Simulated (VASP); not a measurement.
# InRh (P4mm) in VASP: single point with PBEsol

Aim: the single point of InRh with PBEsol.

All numbers are computed with VASP 6.6.1; they aren't measurements. Logs are shortened: lines on timing, memory, paths and dates and some standing lists are left out, and cuts for length are marked.

## (1) The cell of the first run

Symmetry: P4mm, No. 99, tetragonal system. Conventional cell: a = 3.196 Å, b = 3.196 Å, c = 3.196 Å, α = 90.00°, β = 90.00°, γ = 90.00°. Within 3.6 Å of In (site symmetry 4mm) lie 8 Rh at 2.71 to 2.83 Å and 6 In at 3.20 Å. Within 3.6 Å of Rh (site symmetry 4mm) lie 8 In at 2.71 to 2.83 Å and 6 Rh at 3.20 Å.

## (2) Single point, PBEsol

File INCAR:

```
PREC = Accurate
ENCUT = 500
EDIFF = 1E-6
ISMEAR = 0
SIGMA = 0.05
LREAL = False
LASPH = True
NELM = 120
ALGO = Normal
ISIF = 2
LWAVE = False
LCHARG = False
GGA = PS
NBANDS = 21
GGA_COMPAT = False
```

File KPOINTS:

```
Automatic mesh
0
Gamma
  10 10 10
```

File POSCAR:

```
InRh
1.0
    3.1960000000      0.0000000000      0.0000000000
    0.0000000000      3.1960000000      0.0000000000
    0.0000000000      0.0000000000      3.1960000000
In Rh
1 1
Direct
    0.5000000000      0.5000000000      0.5000000000
    0.0000000000      0.0312891114      0.0000000000
```

Potentials or basis: VASP PAW PBE potentials, release 64 (In_d, Rh_pv).

Started as:

```console
$ cat potpaw_PBE.64/In_d/POTCAR potpaw_PBE.64/Rh_pv/POTCAR > POTCAR
$ mpirun -np 1 vasp_std > vasp.out
```

OUTCAR:

```text
PREC = Accurate
   ENCUT = 500
   EDIFF = 1E-6
   ISMEAR = 0
   LREAL = False
   LASPH = True
   NELM = 120
   ISIF = 2
   GGA = PS

 ion  position               nearest neighbor table
   1  0.500  0.500  0.500-   2 2.71   2 2.71   2 2.71   2 2.71   2 2.83   2 2.83   2 2.83   2 2.83

   2  0.000  0.031  0.000-   1 2.71   1 2.71   1 2.71   1 2.71   1 2.83   1 2.83   1 2.83   1 2.83

  LATTYP: Found a simple cubic cell.
 ALAT       =     3.1960000000

  Lattice vectors:

 A1 = (   3.1960000000,   0.0000000000,   0.0000000000)
 A2 = (   0.0000000000,   3.1960000000,   0.0000000000)
 A3 = (   0.0000000000,   0.0000000000,   3.1960000000)

Analysis of symmetry for initial positions (statically):
=====================================================================
 Subroutine PRICEL returns:
 Original cell was already a primitive cell.

 Routine SETGRP: Setting up the symmetry group for a
 simple cubic supercell.

 Subroutine GETGRP returns: Found  8 space group operations
 (whereof  8 operations were pure point group operations)
 out of a pool of 48 trial point group operations.

The static configuration has the point symmetry C_4v.

Analysis of symmetry for dynamics (positions and initial velocities):
=====================================================================
 Subroutine PRICEL returns:
 Original cell was already a primitive cell.

 Routine SETGRP: Setting up the symmetry group for a
 simple cubic supercell.

 Subroutine GETGRP returns: Found  8 space group operations
 (whereof  8 operations were pure point group operations)
 out of a pool of 48 trial point group operations.

The dynamic configuration has the point symmetry C_4v.

 Subroutine INISYM returns: Found  8 space group operations
 (whereof  8 operations are pure point group operations),
 and found     1 'primitive' translations

----------------------------------------------------------------------------------------

                                     Primitive cell

  volume of cell :      32.6453

  direct lattice vectors                    reciprocal lattice vectors
     3.196000000  0.000000000  0.000000000     0.312891114  0.000000000  0.000000000
     0.000000000  3.196000000  0.000000000     0.000000000  0.312891114  0.000000000
     0.000000000  0.000000000  3.196000000     0.000000000  0.000000000  0.312891114

  length of vectors
     3.196000000  3.196000000  3.196000000     0.312891114  0.312891114  0.312891114

  position of ions in fractional coordinates (direct lattice)
     0.500000000  0.500000000  0.500000000
     0.000000000  0.031289111  0.000000000

  ion indices of the primitive-cell ions
   primitive index   ion index
                 1           1
                 2           2

----------------------------------------------------------------------------------------

 KPOINTS: Automatic mesh

Automatic generation of k-mesh.
 Grid dimensions read from file:
 generate k-points for:   10   10   10

 Generating k-lattice:

  Cartesian coordinates                     Fractional coordinates (reciprocal lattice)
     0.031289111  0.000000000  0.000000000     0.100000000  0.000000000  0.000000000
     0.000000000  0.031289111  0.000000000     0.000000000  0.100000000  0.000000000
     0.000000000  0.000000000  0.031289111     0.000000000  0.000000000  0.100000000

  Length of vectors
     0.031289111  0.031289111  0.031289111

  Shift w.r.t. Gamma in fractional coordinates (k-lattice)
     0.000000000  0.000000000  0.000000000

 Subroutine IBZKPT returns following result:
 ===========================================

 Found    126 irreducible k-points:

 Following reciprocal coordinates:
            Coordinates               Weight
  0.000000  0.000000  0.000000      1.000000
  0.100000  0.000000  0.000000      4.000000
  0.000000  0.100000  0.000000      2.000000
  0.200000  0.000000  0.000000      4.000000
  0.000000  0.200000  0.000000      2.000000
  0.300000  0.000000  0.000000      4.000000
[... 16 lines left out ...]
  0.500000  0.100000  0.000000      4.000000
  0.000000  0.500000  0.100000      4.000000
 [... further k-points ...]
   k-points           NKPTS =    126   k-points in BZ     NKDIM =    126   number of bands    NBANDS=     21
   number of dos      NEDOS =    301   number of ions     NIONS =      2
   total plane-waves  NPLWV =  13824
   dimension x,y,z NGX =    24 NGY =   24 NGZ =   24
   dimension x,y,z NGXF=    48 NGYF=   48 NGZF=   48
   ions per type =               1   1
   NGX,Y,Z   is equivalent  to a cutoff of  12.48, 12.48, 12.48 a.u.
   NGXF,Y,Z  is equivalent  to a cutoff of  24.97, 24.97, 24.97 a.u.
 SYSTEM =  unknown system
   PREC   = accura    normal or accurate (medium, high low for compatibility)
   ISTART =      0    job   : 0-new  1-cont  2-samecut
   ICHARG =      2    charge: 1-file 2-atom 10-const
   ISPIN  =      1    spin polarized calculation?
   LNONCOLLINEAR =      F non collinear calculations
   LSORBIT =      F    spin-orbit coupling
   LASPH  =      T    aspherical Exc in radial PAW
   ENCUT  =  500.0 eV  36.75 Ry    6.06 a.u.   5.83  5.83  5.83*2*pi/ulx,y,z
   NELM   =    120;   NELMIN=  2; NELMDL= -5     # of ELM steps
   EDIFF  = 0.1E-05   stopping-criterion for ELM
   LREAL  =      F    real-space projection
   EDIFFG = 0.1E-04   stopping-criterion for IOM
   NSW    =      0    number of steps for IOM
   IBRION =     -1    ionic relax: 0-MD 1-quasi-New 2-CG
   NFREE  =      0    steps in history (QN), initial steepest desc. (CG)
   ISIF   =      2    stress and relaxation
   ISYM   =      2    0-nonsym 1-usesym 2-fastsym
   POTIM  = 0.5000    time-step for ionic-motion
   TEBEG  =    0.0;   TEEND  =   0.0 temperature during run
   PSTRESS=    0.0 pullay stress
   NELECT =      28.0000    total number of electrons
   NUPDOWN=      -1.0000    fix difference up-down
   EMIN   =  10.00;   EMAX   =-10.00  energy-range for DOS
   EFERMI =   0.00;   METHOD = LEGACY
   ISMEAR =     0;   SIGMA  =   0.05  broadening in eV -4-tet -1-fermi 0-gaus
   EFERMI_NEDOS =   21; number of points for ismear=-14 and -15
   IALGO  =     38    algorithm
   IMIX   =      4    mixing-type and parameters
     AMIX     =   0.40;   BMIX     =  1.00
     AMIX_MAG =   1.60;   BMIX_MAG =  1.00
  volume/ion in A,a.u.               =      16.32       110.15
  Fermi-wavevector in a.u.,A,eV,Ry     =   1.555443  2.939361 32.917971  2.419403
  Thomas-Fermi vector in A             =   2.659383
   LORBIT       =      0    0 simple, 1 ext, 2 COOP (PROOUT), +10 PAW based schemes
   GGA     = PS    functional components
   LHFCALC =     F    Hartree Fock is set to
   AEXX    =    0.0000 exact exchange contribution
   IVDW    =     0    specifies the selected vdW correction
   LEPSILON=     F    determine dielectric tensor
   LRPA    =     F    only Hartree local field effects (RPA)
 non-spin polarized calculation
 Gauss-broadening in eV      SIGMA  =   0.05
  energy-cutoff  :      500.00
  volume of cell :       32.65
 maximum number of plane-waves:       852
 NGX is ok and might be reduce to    24
   NGX = 11   NGY = 11   NGZ = 11

 number of electron      28.0000011 magnetization

 Free energy of the ion-electron system (eV)
  ---------------------------------------------------
  ext. energy  EPLUGINS =         0.00000000
  ---------------------------------------------------
  free energy    TOTEN  =       -11.94136603 eV

  energy without entropy =      -11.93782523  energy(sigma->0) =      -11.93959563

 E-fermi :  11.4747     XC(G=0): -12.9616

 val. band max:       11.4732712104   @ k =   0.1000   0.0000   0.5000
 cond. band min:      11.4752277344   @ k =   0.5000   0.0000   0.0000
 fundamental gap:      0.0019565240
 Fermi energy:        11.4746677353

 k-point     1 :       0.0000    0.0000    0.0000
  band No.  band energies     occupation
      1     -34.6239      2.00000
      2     -34.6239      2.00000
      3     -34.6233      2.00000
      4      -3.4821      2.00000
      5      -3.4804      2.00000
      6      -2.9747      2.00000
[... 13 lines left out ...]
     20      23.1916      0.00000
     21      27.5221      0.00000

 k-point     2 :       0.1000    0.0000    0.0000
  band No.  band energies     occupation
      1     -34.6305      2.00000
      2     -34.6235      2.00000
      3     -34.6228      2.00000
      4      -3.4734      2.00000
      5      -3.4397      2.00000
      6      -2.9866      2.00000
[... 13 lines left out ...]
     20      24.1302      0.00000
     21      27.3842      0.00000

 k-point     3 :       0.0000    0.1000    0.0000
  band No.  band energies     occupation
      1     -34.6298      2.00000
      2     -34.6235      2.00000
      3     -34.6235      2.00000
      4      -3.4744      2.00000
      5      -3.4388      2.00000
      6      -2.9825      2.00000
[... 13 lines left out ...]
     20      24.0662      0.00000
     21      27.4093      0.00000

 k-point     4 :       0.2000    0.0000    0.0000
  band No.  band energies     occupation
      1     -34.6475      2.00000
      2     -34.6223      2.00000
      3     -34.6216      2.00000
      4      -3.4537      2.00000
      5      -3.3301      2.00000
      6      -3.0173      2.00000
[... 13 lines left out ...]
     20      26.7468      0.00000
     21      27.1238      0.00000

 k-point     5 :       0.0000    0.2000    0.0000
  band No.  band energies     occupation
      1     -34.6468      2.00000
      2     -34.6223      2.00000
      3     -34.6223      2.00000
      4      -3.4541      2.00000
      5      -3.3301      2.00000
      6      -3.0136      2.00000
[... 13 lines left out ...]
     20      26.6941      0.00000
     21      27.1497      0.00000

 k-point     6 :       0.3000    0.0000    0.0000
  band No.  band energies     occupation
      1     -34.6686      2.00000
      2     -34.6208      2.00000
      3     -34.6201      2.00000
      4      -3.4290      2.00000
      5      -3.1954      2.00000
      6      -3.0550      2.00000
[... 13 lines left out ...]
     20      26.5506      0.00000
     21      26.5618      0.00000

 k-point     7 :       0.0000    0.3000    0.0000
  band No.  band energies     occupation
      1     -34.6678      2.00000
      2     -34.6208      2.00000
      3     -34.6208      2.00000
      4      -3.4288      2.00000
      5      -3.1965      2.00000
      6      -3.0517      2.00000
[... 13 lines left out ...]
     20      26.5844      0.00000
     21      26.5853      0.00000
[... 291 lines left out ...]
      1     -34.6848      2.00000
      2     -34.6251      2.00000
      3     -34.6190      2.00000
      4      -3.3822      2.00000
      5      -3.1159      2.00000
      6      -3.0903      2.00000
[... 13 lines left out ...]
     20      24.4538      0.00000
     21      24.8002      0.00000

 k-point    21 :       0.0000    0.4000    0.1000
  band No.  band energies     occupation
      1     -34.6840      2.00000
      2     -34.6258      2.00000
      3     -34.6190      2.00000
      4      -3.3815      2.00000
      5      -3.1141      2.00000
      6      -3.0877      2.00000
[... 13 lines left out ...]
     20      24.4002      0.00000
     21      24.8168      0.00000

 k-point    22 :       0.1000    0.0000    0.4000
  band No.  band energies     occupation
      1     -34.6848      2.00000
      2     -34.6258      2.00000
      3     -34.6183      2.00000
      4      -3.3821      2.00000
      5      -3.1172      2.00000
      6      -3.0885      2.00000
[... 13 lines left out ...]
     20      24.2428      0.00000
     21      24.9622      0.00000

 k-point    23 :       0.5000    0.1000    0.0000
  band No.  band energies     occupation
      1     -34.6913      2.00000
      2     -34.6246      2.00000
      3     -34.6186      2.00000
      4      -3.3749      2.00000
      5      -3.1296      2.00000
      6      -3.1021      2.00000
[... 13 lines left out ...]
     20      23.2807      0.00000
     21      25.1030      0.00000

 k-point    24 :       0.0000    0.5000    0.1000
  band No.  band energies     occupation
      1     -34.6904      2.00000
      2     -34.6253      2.00000
      3     -34.6186      2.00000
      4      -3.3741      2.00000
      5      -3.1275      2.00000
      6      -3.0997      2.00000
[... 13 lines left out ...]
     20      23.3420      0.00000
     21      24.9942      0.00000

 [... further k-points ...]
[... 5 lines left out ...]
  --------------------------------------------------------------------------------------
  -------------------------------------------------------------------------------------
  Total        0.0100157     -0.1612027      0.0100157      0.0000000      0.0000000      0.0000000
  in kB        0.4915567     -7.9115678      0.4915567      0.0000000      0.0000000      0.0000000
  external PRESSURE =      -2.3094848 kB  Pullay stress =       0.0000000 kB

 VOLUME and BASIS-vectors are now :
 -----------------------------------------------------------------------------
  energy-cutoff  :      500.00
  volume of cell :       32.65
      direct lattice vectors                 reciprocal lattice vectors
     3.196000000  0.000000000  0.000000000     0.312891114  0.000000000  0.000000000
     0.000000000  3.196000000  0.000000000     0.000000000  0.312891114  0.000000000
     0.000000000  0.000000000  3.196000000     0.000000000  0.000000000  0.312891114

 POSITION                                       TOTAL-FORCE (eV/Angst)
 -----------------------------------------------------------------------------------
      1.59800      1.59800      1.59800        -0.000000      0.619171      0.000000
      0.00000      0.10000      0.00000         0.000000     -0.619171     -0.000000
 -----------------------------------------------------------------------------------
    total drift:                                0.000000     -0.000219     -0.000000

  FREE ENERGIE OF THE ION-ELECTRON SYSTEM (eV)
  ---------------------------------------------------
  free  energy   TOTEN  =       -11.9413660278 eV

  energy  without entropy=      -11.9378252294  energy(sigma->0) =      -11.93959563
```

Wall time 1.7 min (1 thread of AMD EPYC 7R13, shared host); peak memory 0.17 GiB.

What came out:

* Free energy: -11.9414 eV
* Pressure: -0.2 GPa
* Largest force: 0.619 eV/Å
* Band gap on the k mesh: zero (band 14 reaches 12.93 eV, above the bottom of band 15 at 10.92 eV)

Forces in eV/Å, atoms in the order of the input:
```
In   0.000  0.619  0.000
Rh   0.000 -0.619  0.000
```

Stress tensor (GPa, compression positive):
```
 0.05  0.00  0.00
 0.00 -0.79  0.00
 0.00  0.00  0.05
```

Caveat: the PAW data sets were made with another functional, which shifts forces and pressure a little; spin-orbit coupling is left out, which moves the levels of the heavy elements.
